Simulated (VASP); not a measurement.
# KRhO3 (Pm-3m) in VASP: a series of runs

Runs on KRhO3. Level: PBEsol. Tasks: single point.

All numbers are computed with VASP 6.6.1; they aren't measurements. Logs are shortened: lines on timing, memory, paths and dates and some standing lists are left out, and cuts for length are marked.

## Step 1: The cell of the first run

The structure is cubic, space group Pm-3m (No. 221). The conventional cell has a = 4.089 Å, b = 4.089 Å, c = 4.089 Å, α = 90.00°, β = 90.00°, γ = 90.00°. Within 3.8 Å of K (site symmetry m-3m) lie 12 O at 2.89 Å and 8 Rh at 3.54 Å. Within 2.7 Å of Rh (site symmetry m-3m) lie 6 O at 2.04 Å. O (site symmetry 4/mmm) has 2 Rh at 2.04 Å within 2.7 Å.

## Step 2: Single point, PBEsol

Contents of INCAR:

```
ALGO = Normal ; EDIFF = 1E-6
ENCUT = 600 ; GGA = PS
GGA_COMPAT = F ; ISIF = 2
ISMEAR = 1 ; LASPH = T
LCHARG = T ; LELF = T
LREAL = F ; LVHAR = T
LWAVE = F ; NBANDS = 29
NELM = 120 ; PREC = Accurate
SIGMA = 0.15
```

Contents of KPOINTS:

```
k-points
0
Gamma
  6 6 6
```

Contents of POSCAR:

```
KRhO3
1.0
    4.0889737827      0.0000000000      0.0000000000
    0.0000000000      4.0889737827      0.0000000000
    0.0000000000      0.0000000000      4.0889737827
K Rh O
1 1 3
Direct
    0.0000000000      0.0000000000      0.0000000000
    0.5000000000      0.5000000000      0.5000000000
    0.5000000000      0.5000000000      0.0000000000
    0.5000000000      0.0000000000      0.5000000000
    0.0000000000      0.5000000000      0.5000000000
```

Potentials or basis: VASP PAW PBE potentials, release 64 (K_sv, Rh_pv, O).

On the command line:

```bash
$ cat potpaw_PBE.64/K_sv/POTCAR potpaw_PBE.64/Rh_pv/POTCAR potpaw_PBE.64/O/POTCAR > POTCAR
$ mpirun -np 1 vasp_std > vasp.out
```

OUTCAR:

```text
EDIFF = 1E-6
   ENCUT = 600
   GGA = PS
   ISIF = 2
   ISMEAR = 1
   LASPH = T
   LREAL = F
   NELM = 120
   PREC = Accurate

 ion  position               nearest neighbor table
   1  0.000  0.000  0.000-   2 3.54   2 3.54   2 3.54   2 3.54   2 3.54   2 3.54   2 3.54   2 3.54

   2  0.500  0.500  0.500-   3 2.04   4 2.04   5 2.04   3 2.04   4 2.04   5 2.04   1 3.54   1 3.54
                             1 3.54   1 3.54   1 3.54   1 3.54   1 3.54   1 3.54
   3  0.500  0.500  0.000-   2 2.04   2 2.04
   4  0.500  0.000  0.500-   2 2.04   2 2.04
   5  0.000  0.500  0.500-   2 2.04   2 2.04

  LATTYP: Found a simple cubic cell.
 ALAT       =     4.0889737827

  Lattice vectors:

 A1 = (   4.0889737827,   0.0000000000,   0.0000000000)
 A2 = (   0.0000000000,   4.0889737827,   0.0000000000)
 A3 = (   0.0000000000,   0.0000000000,   4.0889737827)

Analysis of symmetry for initial positions (statically):
=====================================================================
 Subroutine PRICEL returns:
 Original cell was already a primitive cell.

 Routine SETGRP: Setting up the symmetry group for a
 simple cubic supercell.

 Subroutine GETGRP returns: Found 48 space group operations
 (whereof 48 operations were pure point group operations)
 out of a pool of 48 trial point group operations.

The static configuration has the point symmetry O_h .

Analysis of symmetry for dynamics (positions and initial velocities):
=====================================================================
 Subroutine PRICEL returns:
 Original cell was already a primitive cell.

 Routine SETGRP: Setting up the symmetry group for a
 simple cubic supercell.

 Subroutine GETGRP returns: Found 48 space group operations
 (whereof 48 operations were pure point group operations)
 out of a pool of 48 trial point group operations.

The dynamic configuration has the point symmetry O_h .

 Subroutine INISYM returns: Found 48 space group operations
 (whereof 48 operations are pure point group operations),
 and found     1 'primitive' translations

----------------------------------------------------------------------------------------

                                     Primitive cell

  volume of cell :      68.3664

  direct lattice vectors                    reciprocal lattice vectors
     4.088973783  0.000000000  0.000000000     0.244560140  0.000000000  0.000000000
     0.000000000  4.088973783  0.000000000     0.000000000  0.244560140  0.000000000
     0.000000000  0.000000000  4.088973783     0.000000000  0.000000000  0.244560140

  length of vectors
     4.088973783  4.088973783  4.088973783     0.244560140  0.244560140  0.244560140

  position of ions in fractional coordinates (direct lattice)
     0.000000000  0.000000000  0.000000000
     0.500000000  0.500000000  0.500000000
     0.500000000  0.500000000  0.000000000
     0.500000000  0.000000000  0.500000000
     0.000000000  0.500000000  0.500000000

  ion indices of the primitive-cell ions
   primitive index   ion index
                 1           1
                 2           2
                 3           3
                 4           4
                 5           5

----------------------------------------------------------------------------------------

 KPOINTS: k-points

Automatic generation of k-mesh.
 Grid dimensions read from file:
 generate k-points for:    6    6    6

 Generating k-lattice:

  Cartesian coordinates                     Fractional coordinates (reciprocal lattice)
     0.040760023  0.000000000  0.000000000     0.166666667  0.000000000  0.000000000
     0.000000000  0.040760023  0.000000000     0.000000000  0.166666667  0.000000000
     0.000000000  0.000000000  0.040760023     0.000000000  0.000000000  0.166666667

  Length of vectors
     0.040760023  0.040760023  0.040760023

  Shift w.r.t. Gamma in fractional coordinates (k-lattice)
     0.000000000  0.000000000  0.000000000

 Subroutine IBZKPT returns following result:
 ===========================================

 Found     20 irreducible k-points:

 Following reciprocal coordinates:
            Coordinates               Weight
  0.000000  0.000000  0.000000      1.000000
  0.166667  0.000000  0.000000      6.000000
  0.333333  0.000000  0.000000      6.000000
  0.500000  0.000000  0.000000      3.000000
  0.166667  0.166667  0.000000     12.000000
  0.333333  0.166667  0.000000     24.000000
[... 12 lines left out ...]
  0.500000  0.500000  0.333333      6.000000
  0.500000  0.500000  0.500000      1.000000
   k-points           NKPTS =     20   k-points in BZ     NKDIM =     20   number of bands    NBANDS=     29
   number of dos      NEDOS =    301   number of ions     NIONS =      5
   total plane-waves  NPLWV =  46656
   dimension x,y,z NGX =    36 NGY =   36 NGZ =   36
   dimension x,y,z NGXF=    72 NGYF=   72 NGZF=   72
   ions per type =               1   1   3
   NGX,Y,Z   is equivalent  to a cutoff of  14.64, 14.64, 14.64 a.u.
   NGXF,Y,Z  is equivalent  to a cutoff of  29.27, 29.27, 29.27 a.u.
 SYSTEM =  unknown system
   PREC   = accura    normal or accurate (medium, high low for compatibility)
   ISTART =      0    job   : 0-new  1-cont  2-samecut
   ICHARG =      2    charge: 1-file 2-atom 10-const
   ISPIN  =      1    spin polarized calculation?
   LNONCOLLINEAR =      F non collinear calculations
   LSORBIT =      F    spin-orbit coupling
   LASPH  =      T    aspherical Exc in radial PAW
   ENCUT  =  600.0 eV  44.10 Ry    6.64 a.u.   8.17  8.17  8.17*2*pi/ulx,y,z
   NELM   =    120;   NELMIN=  2; NELMDL= -5     # of ELM steps
   EDIFF  = 0.1E-05   stopping-criterion for ELM
   LREAL  =      F    real-space projection
   EDIFFG = 0.1E-04   stopping-criterion for IOM
   NSW    =      0    number of steps for IOM
   IBRION =     -1    ionic relax: 0-MD 1-quasi-New 2-CG
   NFREE  =      0    steps in history (QN), initial steepest desc. (CG)
   ISIF   =      2    stress and relaxation
   ISYM   =      2    0-nonsym 1-usesym 2-fastsym
   POTIM  = 0.5000    time-step for ionic-motion
   TEBEG  =    0.0;   TEEND  =   0.0 temperature during run
   PSTRESS=    0.0 pullay stress
   NELECT =      42.0000    total number of electrons
   NUPDOWN=      -1.0000    fix difference up-down
   EMIN   =  10.00;   EMAX   =-10.00  energy-range for DOS
   EFERMI =   0.00;   METHOD = LEGACY
   ISMEAR =     1;   SIGMA  =   0.15  broadening in eV -4-tet -1-fermi 0-gaus
   EFERMI_NEDOS =   21; number of points for ismear=-14 and -15
   IALGO  =     38    algorithm
   IMIX   =      4    mixing-type and parameters
     AMIX     =   0.40;   BMIX     =  1.00
     AMIX_MAG =   1.60;   BMIX_MAG =  1.00
  volume/ion in A,a.u.               =      13.67        92.27
  Fermi-wavevector in a.u.,A,eV,Ry     =   1.391694  2.629919 26.351911  1.936811
  Thomas-Fermi vector in A             =   2.515508
   LORBIT       =      0    0 simple, 1 ext, 2 COOP (PROOUT), +10 PAW based schemes
   GGA     = PS    functional components
   LHFCALC =     F    Hartree Fock is set to
   AEXX    =    0.0000 exact exchange contribution
   IVDW    =     0    specifies the selected vdW correction
   LEPSILON=     F    determine dielectric tensor
   LRPA    =     F    only Hartree local field effects (RPA)
 non-spin polarized calculation
 Methfessel and Paxton  Order N= 1 SIGMA  =   0.15
  energy-cutoff  :      600.00
  volume of cell :       68.37
 maximum number of plane-waves:      2301
 NGX is ok and might be reduce to    36
   NGX = 17   NGY = 17   NGZ = 17

 number of electron      41.9999987 magnetization

 Free energy of the ion-electron system (eV)
  ---------------------------------------------------
  ext. energy  EPLUGINS =         0.00000000
  ---------------------------------------------------
  free energy    TOTEN  =       -28.65613033 eV

  energy without entropy =      -28.65708675  energy(sigma->0) =      -28.65644913

 E-fermi :   2.1063     XC(G=0): -10.7030

 val. band max:        2.0995594607   @ k =   0.3333   0.1667   0.0000
 cond. band min:       2.1077560534   @ k =   0.3333   0.3333   0.3333
 fundamental gap:      0.0081965927
 Fermi energy:         2.1063204629

 k-point     1 :       0.0000    0.0000    0.0000
  band No.  band energies     occupation
      1     -45.6830      2.00000
      2     -45.6830      2.00000
      3     -45.6830      2.00000
      4     -25.2808      2.00000
      5     -15.4927      2.00000
      6     -14.7319      2.00000
[... 21 lines left out ...]
     28      12.5270      0.00000
     29      12.5270      0.00000

 k-point     2 :       0.1667    0.0000    0.0000
  band No.  band energies     occupation
      1     -45.6843      2.00000
      2     -45.6829      2.00000
      3     -45.6829      2.00000
      4     -25.2767      2.00000
      5     -15.4381      2.00000
      6     -14.7276      2.00000
[... 21 lines left out ...]
     28      12.5112      0.00000
     29      12.6290      0.00000

 k-point     3 :       0.3333    0.0000    0.0000
  band No.  band energies     occupation
      1     -45.6869      2.00000
      2     -45.6828      2.00000
      3     -45.6828      2.00000
      4     -25.2684      2.00000
      5     -15.3579      2.00000
      6     -14.7190      2.00000
[... 21 lines left out ...]
     28      12.4755      0.00000
     29      12.8105      0.00000

 k-point     4 :       0.5000    0.0000    0.0000
  band No.  band energies     occupation
      1     -45.6882      2.00000
      2     -45.6827      2.00000
      3     -45.6827      2.00000
      4     -25.2642      2.00000
      5     -15.3330      2.00000
      6     -14.7147      2.00000
[... 21 lines left out ...]
     28      12.4578      0.00000
     29      12.8857      0.00000

 k-point     5 :       0.1667    0.1667    0.0000
  band No.  band energies     occupation
      1     -45.6842      2.00000
      2     -45.6842      2.00000
      3     -45.6828      2.00000
      4     -25.2728      2.00000
      5     -15.3739      2.00000
      6     -14.7047      2.00000
[... 21 lines left out ...]
     28      12.5552      0.00000
     29      12.6872      0.00000
[... 382 lines left out ...]
     28      12.9515      0.00000
     29      12.9520      0.00000

 k-point    18 :       0.5000    0.3333    0.3333
  band No.  band energies     occupation
      1     -45.6879      2.00000
      2     -45.6865      2.00000
      3     -45.6865      2.00000
      4     -25.2461      2.00000
      5     -14.7197      2.00000
      6     -14.5457      2.00000
[... 21 lines left out ...]
     28      12.9486      0.00000
     29      12.9730      0.00000

 k-point    19 :       0.5000    0.5000    0.3333
  band No.  band energies     occupation
      1     -45.6878      2.00000
      2     -45.6878      2.00000
      3     -45.6864      2.00000
      4     -25.2433      2.00000
      5     -14.6190      2.00000
      6     -14.4995      2.00000
[... 21 lines left out ...]
     28      12.7154      0.00000
     29      13.3750      0.00000

 k-point    20 :       0.5000    0.5000    0.5000
  band No.  band energies     occupation
      1     -45.6877      2.00000
      2     -45.6877      2.00000
      3     -45.6877      2.00000
      4     -25.2405      2.00000
      5     -14.4838      2.00000
      6     -14.4838      2.00000
[... 21 lines left out ...]
     28      12.5885      0.00000
     29      13.9538      0.00000

------------------------ aborting loop because EDIFF is reached ----------------------------------------

  FORCE on cell =-STRESS in cart. coord.  units (eV):
  Direction    XX          YY          ZZ          XY          YZ          ZX
  --------------------------------------------------------------------------------------
  -------------------------------------------------------------------------------------
  Total       -7.0219833     -7.0219833     -7.0219833      0.0000000      0.0000000     -0.0000000
  in kB     -164.5611813   -164.5611813   -164.5611813      0.0000000      0.0000000     -0.0000000
  external PRESSURE =    -164.5611813 kB  Pullay stress =       0.0000000 kB

 VOLUME and BASIS-vectors are now :
 -----------------------------------------------------------------------------
  energy-cutoff  :      600.00
  volume of cell :       68.37
      direct lattice vectors                 reciprocal lattice vectors
     4.088973783  0.000000000  0.000000000     0.244560140  0.000000000  0.000000000
     0.000000000  4.088973783  0.000000000     0.000000000  0.244560140  0.000000000
     0.000000000  0.000000000  4.088973783     0.000000000  0.000000000  0.244560140

 POSITION                                       TOTAL-FORCE (eV/Angst)
 -----------------------------------------------------------------------------------
      0.00000      0.00000      0.00000         0.000000      0.000000      0.000000
      2.04449      2.04449      2.04449         0.000000      0.000000      0.000000
      2.04449      2.04449      0.00000         0.000000      0.000000      0.000000
      2.04449      0.00000      2.04449         0.000000      0.000000      0.000000
      0.00000      2.04449      2.04449         0.000000      0.000000      0.000000
 -----------------------------------------------------------------------------------
    total drift:                                0.000000      0.000000      0.000000

  FREE ENERGIE OF THE ION-ELECTRON SYSTEM (eV)
  ---------------------------------------------------
  free  energy   TOTEN  =       -28.6561303263 eV

  energy  without entropy=      -28.6570867478  energy(sigma->0) =      -28.65644913
```

It took 62 s on 1 thread of Intel Xeon (Emerald Rapids), shared host; peak memory 0.23 GiB.

What came out:

```
Free energy            : -28.6561 eV
Pressure               : -16.5 GPa
Band gap on the k mesh : zero (bands 21 and 22 overlap by 1.57 eV)
```

Levels at points of the mesh, in eV from the Fermi level:
```csv
k point,band 19,band 20,band 21,band 22,band 23,band 24
"(0.00, 0.00, 0.00)",-1.31,-1.10,-1.10,-1.10,-1.00,-1.00
"(0.50, 0.00, 0.00)",-1.30,-1.30,-1.00,0.25,0.25,2.01
"(0.50, 0.50, 0.00)",-0.46,0.17,0.17,0.29,0.42,4.41
"(0.50, 0.50, 0.50)",-0.43,0.47,0.47,0.47,4.41,4.41
```

Caveat: the cell stands under tension; the PAW data sets were made with another functional, which shifts forces and pressure a little.

## Step 3: Single point, PBEsol

This run uses another cell than the first one, of 12.08 Å³/atom.

Contents of INCAR:

```
ALGO = Normal
EDIFF = 1E-6
ENCUT = 600
GGA = PS
GGA_COMPAT = F
ISIF = 2
ISMEAR = 1
LASPH = T
LCHARG = F
LREAL = F
LWAVE = F
NBANDS = 29
NELM = 120
PREC = Accurate
SIGMA = 0.15
```

KPOINTS is that of step 2.

POSCAR: that of step 2 with these lines changed.

```diff
@@ -2,5 +2,5 @@
 1.0
-    4.0889737827      0.0000000000      0.0000000000
-    0.0000000000      4.0889737827      0.0000000000
-    0.0000000000      0.0000000000      4.0889737827
+    3.9239130294      0.0000000000      0.0000000000
+    0.0000000000      3.9239130294      0.0000000000
+    0.0000000000      0.0000000000      3.9239130294
 K Rh O
```

Potentials or basis: VASP PAW PBE potentials, release 64 (K_sv, Rh_pv, O).

On the command line:

```bash
$ cat potpaw_PBE.64/K_sv/POTCAR potpaw_PBE.64/Rh_pv/POTCAR potpaw_PBE.64/O/POTCAR > POTCAR
$ mpirun -np 1 vasp_std > vasp.out
```

Wall time 30 s (1 thread of Intel Xeon (Emerald Rapids), shared host); peak memory 0.2 GiB.

The run converged. Its results:

| Item | Value |
| --- | --- |
| Free energy | -29.2062 eV |
| Pressure | -4.8 GPa |
| Band gap on the k mesh | zero (bands 21 and 22 overlap by 1.94 eV) |

Levels at points of the mesh, in eV from the Fermi level:
| k point | band 16 | band 17 | band 18 | band 19 | band 20 | band 21 | band 22 | band 23 | band 24 | band 25 |
| --- | --- | --- | --- | --- | --- | --- | --- | --- | --- | --- |
| (0.00, 0.00, 0.00) | -3.19 | -1.69 | -1.69 | -1.69 | -1.38 | -1.38 | -1.38 | -0.94 | -0.94 | 6.54 |
| (0.50, 0.00, 0.00) | -3.16 | -2.84 | -2.16 | -1.66 | -1.66 | -0.93 | 0.25 | 0.25 | 2.58 | 8.93 |
| (0.50, 0.50, 0.00) | -3.40 | -2.08 | -2.08 | -0.66 | 0.15 | 0.15 | 0.32 | 0.75 | 5.21 | 9.68 |
| (0.50, 0.50, 0.50) | -5.51 | -0.62 | -0.62 | -0.62 | 0.57 | 0.57 | 0.57 | 5.21 | 5.21 | 8.56 |

Caveat: the cell stands under tension; the PAW data sets were made with another functional, which shifts forces and pressure a little.

(Part 1 of 2 ends here.)

The gap in the log of VASP goes by the Fermi energy; the results here count the filled bands.